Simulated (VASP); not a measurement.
# GdCl3 (P6_3/m) in VASP: single point with PBEsol+U

Aim: the single point of GdCl3 with PBEsol+U.

Everything below comes from runs of VASP 6.6.1. Logs are shortened: lines on timing, memory, paths and dates and some standing lists are left out, and cuts for length are marked.

## 1. The structure

Symmetry: P6_3/m, No. 176, hexagonal system. The conventional cell has a = 7.324 Å, b = 7.324 Å, c = 4.066 Å, α = 90.00°, β = 90.00°, γ = 120.00°. Gd (site symmetry -6) is surrounded by 9 Cl at 2.80 to 2.90 Å. Cl (site symmetry m) has 3 Gd at 2.80 to 2.90 Å as nearest neighbours.

## 2. Single point, PBEsol+U, non-collinear spin, typed start, spin-orbit coupling

INCAR

```
SYSTEM = GdCl3
ALGO = Normal
EDIFF = 1E-6
ENCUT = 520
GGA = PS
GGA_COMPAT = .False.
ISIF = 2
ISMEAR = 0
KPAR = 4
LASPH = .True.
LCHARG = .False.
LDAU = .True.
LDAUJ = 0 0
LDAUL = 3 -1
LDAUPRINT = 1
LDAUTYPE = 2
LDAUU = 6 0
LMAXMIX = 6
LORBIT = 11
LORBMOM = .True.
LREAL = .False.
LSORBIT = .True.
LWAVE = .False.
MAGMOM = 0 0 7 0 0 7 0 0 0 0 0 0 0 0 0 0 0 0 0 0 0 0 0 0
NBANDS = 96
NELM = 150
PREC = Accurate
SIGMA = 0.02
```

KPOINTS

```
k-points
0
Gamma
  3 3 6
  0 0 0
```

POSCAR

```
GdCl3
1.0
    7.3238752762      0.0000000000      0.0000000000
   -3.6619376381      6.3426620434      0.0000000000
    0.0000000000      0.0000000000      4.0664598929
Gd Cl
2 6
Direct
    0.3333333333      0.6666666667      0.2500000000
    0.6666666667      0.3333333333      0.7500000000
    0.3897238009      0.3025072208      0.2500000000
    0.0872165800      0.3897238009      0.7500000000
    0.6974927792      0.0872165800      0.2500000000
    0.6102761991      0.6974927792      0.7500000000
    0.9127834200      0.6102761991      0.2500000000
    0.3025072208      0.9127834200      0.7500000000
```

Potentials or basis: VASP PAW PBE potentials, release 64 (Gd, Cl).

Run with:

```
$ cat potpaw_PBE.64/Gd/POTCAR potpaw_PBE.64/Cl/POTCAR > POTCAR
$ mpirun -np 4 vasp_ncl > vasp.out
```

OUTCAR:

```text
SYSTEM = GdCl3
   EDIFF = 1E-6
   ENCUT = 520
   GGA = PS
   ISIF = 2
   ISMEAR = 0
   LASPH = .True.
   LORBIT = 11
   LREAL = .False.
   LSORBIT = .True.
   NELM = 150
   PREC = Accurate

 ion  position               nearest neighbor table
   1  0.333  0.667  0.250-   6 2.80   6 2.80   8 2.80   8 2.80   4 2.80   4 2.80   7 2.90   5 2.90
                             3 2.90
   2  0.667  0.333  0.750-   3 2.80   3 2.80   5 2.80   5 2.80   7 2.80   7 2.80   4 2.90   8 2.90
                             6 2.90
   3  0.390  0.303  0.250-   2 2.80   2 2.80   1 2.90
   4  0.087  0.390  0.750-   1 2.80   1 2.80   2 2.90
   5  0.697  0.087  0.250-   2 2.80   2 2.80   1 2.90
   6  0.610  0.697  0.750-   1 2.80   1 2.80   2 2.90
   7  0.913  0.610  0.250-   2 2.80   2 2.80   1 2.90
   8  0.303  0.913  0.750-   1 2.80   1 2.80   2 2.90

  LATTYP: Found a hexagonal cell.
 ALAT       =     7.3238752762
 C/A-ratio  =     0.5552333621

  Lattice vectors:

 A1 = (   7.3238752762,   0.0000000000,   0.0000000000)
 A2 = (  -3.6619376381,   6.3426620434,   0.0000000000)
 A3 = (   0.0000000000,   0.0000000000,   4.0664598929)

Analysis of symmetry for initial positions (statically):
=====================================================================
 Subroutine PRICEL returns:
 Original cell was already a primitive cell.

 Routine SETGRP: Setting up the symmetry group for a
 hexagonal supercell.

 Subroutine GETGRP returns: Found 12 space group operations
 (whereof  6 operations were pure point group operations)
 out of a pool of 24 trial point group operations.

The static configuration has the point symmetry S_6 .
 The point group associated with its full space group is C_6h.

Analysis of symmetry for dynamics (positions and initial velocities):
=====================================================================
 Subroutine PRICEL returns:
 Original cell was already a primitive cell.

 Routine SETGRP: Setting up the symmetry group for a
 hexagonal supercell.

 Subroutine GETGRP returns: Found 12 space group operations
 (whereof  6 operations were pure point group operations)
 out of a pool of 24 trial point group operations.
[... 1476 lines left out ...]
  1        -0.000  -0.000   0.000  -0.000
  2         0.000   0.000   0.000   0.000
  3         0.000   0.000   0.000   0.000
  4         0.000   0.000   0.000   0.000
  5         0.000   0.000   0.000   0.000
  6         0.000   0.000   0.000   0.000
  7         0.000   0.000   0.000   0.000
  8         0.000   0.000   0.000   0.000
 ------------------------------------------------
           -0.000   0.000   0.000  -0.000

 orbital moment (z)

 # of ion     p       d       f       tot
 ------------------------------------------------
  1        -0.010  -0.003   0.020   0.007
  2        -0.010  -0.003   0.020   0.007
  3        -0.000   0.000   0.000  -0.000
  4        -0.000   0.000   0.000  -0.000
  5        -0.000   0.000   0.000  -0.000
  6        -0.000   0.000   0.000  -0.000
  7        -0.000   0.000   0.000  -0.000
  8        -0.000   0.000   0.000  -0.000
 ------------------------------------------------
           -0.021  -0.006   0.041   0.014

 Spin-Orbit-Coupling matrix elements

 Ion:    1  E_soc:     -1.2210428
 l=   1
     0.0000000    -0.1599626    -0.1598793
    -0.1599626     0.0000000    -0.1599626
    -0.1598793    -0.1599626     0.0000000
 l=   2
     0.0000000    -0.0002601     0.0000000    -0.0002601    -0.0009240
    -0.0002601     0.0000000    -0.0007438    -0.0002986    -0.0002601
     0.0000000    -0.0007438     0.0000000    -0.0007438     0.0000000
    -0.0002601    -0.0002986    -0.0007438     0.0000000    -0.0002601
    -0.0009240    -0.0002601     0.0000000    -0.0002601     0.0000000
 l=   3
     0.0000000    -0.0066965     0.0000000     0.0000000     0.0000000    -0.0066965    -0.0019418
    -0.0066965     0.0000000    -0.0110424     0.0000000    -0.0110424    -0.0010415    -0.0066890
     0.0000000    -0.0110424     0.0000000    -0.0263800    -0.0002826    -0.0110424     0.0000000
     0.0000000     0.0000000    -0.0263800     0.0000000    -0.0263800     0.0000000     0.0000000
[... 129 lines left out ...]
 l=   2
     0.0000000     0.0000000     0.0000000     0.0000000     0.0000000
     0.0000000     0.0000000     0.0000000     0.0000000     0.0000000
     0.0000000     0.0000000     0.0000000     0.0000000     0.0000000
     0.0000000     0.0000000     0.0000000     0.0000000     0.0000000
     0.0000000     0.0000000     0.0000000     0.0000000     0.0000000
 l=   3
     0.0000000     0.0000000     0.0000000     0.0000000     0.0000000     0.0000000     0.0000000
     0.0000000     0.0000000     0.0000000     0.0000000     0.0000000     0.0000000     0.0000000
     0.0000000     0.0000000     0.0000000     0.0000000     0.0000000     0.0000000     0.0000000
     0.0000000     0.0000000     0.0000000     0.0000000     0.0000000     0.0000000     0.0000000
     0.0000000     0.0000000     0.0000000     0.0000000     0.0000000     0.0000000     0.0000000
     0.0000000     0.0000000     0.0000000     0.0000000     0.0000000     0.0000000     0.0000000
     0.0000000     0.0000000     0.0000000     0.0000000     0.0000000     0.0000000     0.0000000

 total charge

# of ion       s       p       d       f       tot
--------------------------------------------------
    1        2.015   5.638   0.417   6.977  15.047
    2        2.015   5.638   0.417   6.977  15.047
    3        1.590   3.533   0.000   0.000   5.122
    4        1.590   3.533   0.000   0.000   5.122
    5        1.590   3.533   0.000   0.000   5.122
    6        1.590   3.533   0.000   0.000   5.122
    7        1.590   3.533   0.000   0.000   5.122
    8        1.590   3.533   0.000   0.000   5.122
--------------------------------------------------
tot         13.568  32.472   0.834  13.955  60.828

 magnetization (x)

# of ion       s       p       d       f       tot
--------------------------------------------------
    1        0.000   0.000   0.000   0.000   0.000
    2        0.000   0.000   0.000  -0.000  -0.000
    3        0.000   0.000   0.000   0.000   0.000
    4        0.000   0.000   0.000   0.000   0.000
    5        0.000   0.000   0.000   0.000   0.000
    6        0.000   0.000   0.000   0.000   0.000
    7        0.000   0.000   0.000   0.000   0.000
    8        0.000   0.000   0.000   0.000   0.000
--------------------------------------------------
tot          0.000   0.000   0.000  -0.000  -0.000

 magnetization (y)

# of ion       s       p       d       f       tot
--------------------------------------------------
    1       -0.000  -0.000   0.000   0.000   0.000
    2       -0.000  -0.000  -0.000   0.000  -0.000
    3        0.000   0.000   0.000   0.000   0.000
    4        0.000   0.000   0.000   0.000   0.000
    5        0.000   0.000   0.000   0.000   0.000
    6        0.000   0.000   0.000   0.000   0.000
    7        0.000   0.000   0.000   0.000   0.000
    8        0.000   0.000   0.000   0.000   0.000
--------------------------------------------------
tot         -0.000  -0.000   0.000   0.000  -0.000

 magnetization (z)

# of ion       s       p       d       f       tot
--------------------------------------------------
    1       -0.006  -0.075   0.045   6.862   6.825
    2       -0.006  -0.075   0.045   6.862   6.825
    3       -0.001  -0.022   0.000   0.000  -0.023
    4       -0.001  -0.022   0.000   0.000  -0.023
    5       -0.001  -0.022   0.000   0.000  -0.023
    6       -0.001  -0.022   0.000   0.000  -0.023
    7       -0.001  -0.022   0.000   0.000  -0.023
    8       -0.001  -0.022   0.000   0.000  -0.023
--------------------------------------------------
tot         -0.018  -0.281   0.090  13.724  13.514
```

OSZICAR:

```text
N       E                     dE             d eps       ncg     rms          rms(c)
DAV:   1     0.137380642290E+04    0.13738E+04   -0.22234E+04  3792   0.719E+03
DAV:   2     0.506876122435E+03   -0.86693E+03   -0.79125E+03  3848   0.211E+03
DAV:   3     0.129637773238E+03   -0.37724E+03   -0.33261E+03  3640   0.563E+02
[... 14 lines left out ...]
DAV:  18    -0.549809227871E+02   -0.45664E-04   -0.36708E-04  4368   0.181E-01    0.554E-01
DAV:  19    -0.549809184500E+02    0.43372E-05   -0.16331E-04  4152   0.105E-01    0.236E-01
DAV:  20    -0.549809164451E+02    0.20049E-05   -0.11322E-04  4024   0.829E-02    0.744E-02
DAV:  21    -0.549809105863E+02    0.58588E-05   -0.74404E-05  4000   0.613E-02    0.770E-02
DAV:  22    -0.549809131397E+02   -0.25534E-05   -0.23114E-05  4016   0.381E-02    0.742E-02
DAV:  23    -0.549809139412E+02   -0.80155E-06   -0.79796E-06  3600   0.225E-02
   1 F= -.54980914E+02 E0= -.54980914E+02  d E =-.820959E-23  mag=     0.0000    -0.0000    13.9111
```

stdout:

```text
POSCAR found type information on POSCAR GdCl
 POSCAR found :  2 types and       8 ions
 scaLAPACK will be used
 -----------------------------------------------------------------------------
|                                                                             |
|                                                                             |
|     You enforced a specific xc type in the INCAR file but a different       |
|     I HOPE YOU KNOW WHAT YOU ARE DOING!                                     |
|                                                                             |
 -----------------------------------------------------------------------------

 LDA part: xc-table for (Slater+PW92), standard interpolation
 POSCAR, INCAR and KPOINTS ok, starting setup
 FFT: planning ... GRIDC
 FFT: planning ... GRID_SOFT
 FFT: planning ... GRID
 WAVECAR not read
 entering main loop
```

It took 4.7 min on 4 MPI ranks of Intel Xeon 6975P-C (Granite Rapids), shared host; peak memory 0.88 GiB.

What came out:

```
Free energy                                           : -54.9809 eV
Pressure                                              : -0.1 GPa
Largest force                                         : 0.005 eV/Å
Net moment                                            : 13.91 μB per cell
Valence electrons inside the program's atomic spheres : Gd 15.05; Cl 5.12
```

Forces in eV/Å, atoms in the order of the input:
```
Gd   0.000  0.000  0.000
Gd   0.000  0.000  0.000
Cl   0.002 -0.004  0.000
Cl   0.005  0.000  0.000
Cl   0.003  0.004  0.000
Cl  -0.002  0.004  0.000
Cl  -0.005  0.000  0.000
Cl  -0.003 -0.004  0.000
```

Moments on the atoms (μB; x, y, z):
```
Gd   0.00  0.00  6.83
Gd   0.00  0.00  6.83
Cl   0.00  0.00 -0.02
Cl   0.00  0.00 -0.02
Cl   0.00  0.00 -0.02
Cl   0.00  0.00 -0.02
Cl   0.00  0.00 -0.02
Cl   0.00  0.00 -0.02
```

Caveat: the PAW data sets were made with another functional, which shifts forces and pressure a little. The state reached can hang on the start; a lower one may exist.
